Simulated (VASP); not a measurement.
Here is a VASP 6.6.1 calculation.

Contents of INCAR:

```
SYSTEM = BaPb3
ALGO     = Normal         ! electronic algorithm
EDIFF    = 1E-7           ! SCF threshold, eV
ENCUT    = 520            ! plane-wave cutoff, eV
ISIF     = 2              ! what is computed and relaxed
ISMEAR   = -1             ! smearing method
LASPH    = .TRUE.         ! aspherical terms in the spheres
LCHARG   = .FALSE.        ! write CHGCAR
LREAL    = .FALSE.        ! projectors in reciprocal space
LWAVE    = .FALSE.        ! write WAVECAR
NBANDS   = 34             ! bands
NELM     = 80             ! most SCF steps
PREC     = Accurate       ! precision mode
SIGMA    = 0.1            ! smearing width, eV
```

The input KPOINTS:

```
k-points
0
G
  4 4 4
  0 0 0
```

Contents of POSCAR:

```
BaPb3
1.0
    4.9652207205      0.0000000000      0.0000000000
    0.0000000000      4.9652207205      0.0000000000
    0.0000000000      0.0000000000      4.9652207205
Ba Pb
1 3
Direct
    0.0000000000      0.0000000000      0.0000000000
    0.0000000000      0.5000000000      0.5000000000
    0.5000000000      0.0000000000      0.5000000000
    0.5000000000      0.5000000000      0.0000000000
```

Potentials or basis: VASP PAW LDA potentials, release 64 (Ba_sv, Pb_d).

The run is started by

```sh
$ cat potpaw_LDA.64/Ba_sv/POTCAR potpaw_LDA.64/Pb_d/POTCAR > POTCAR
$ mpirun -np 1 vasp_std > vasp.out
```

(1) What does it give for the band gap on the k mesh?

(2) What does it give for the pressure?

## Answers

(1) zero (band 26 reaches 8.00 eV, above the bottom of band 27 at 6.15 eV).

(2) 0.3 GPa.

Caveat: spin-orbit coupling is left out, which moves the levels of the heavy elements.

Timing: the LDA single point behind this (4 atoms in its input) took 54 s of wall time on one MPI rank of Intel Xeon Platinum 8488C (Sapphire Rapids). The host was shared, so the time is rough.
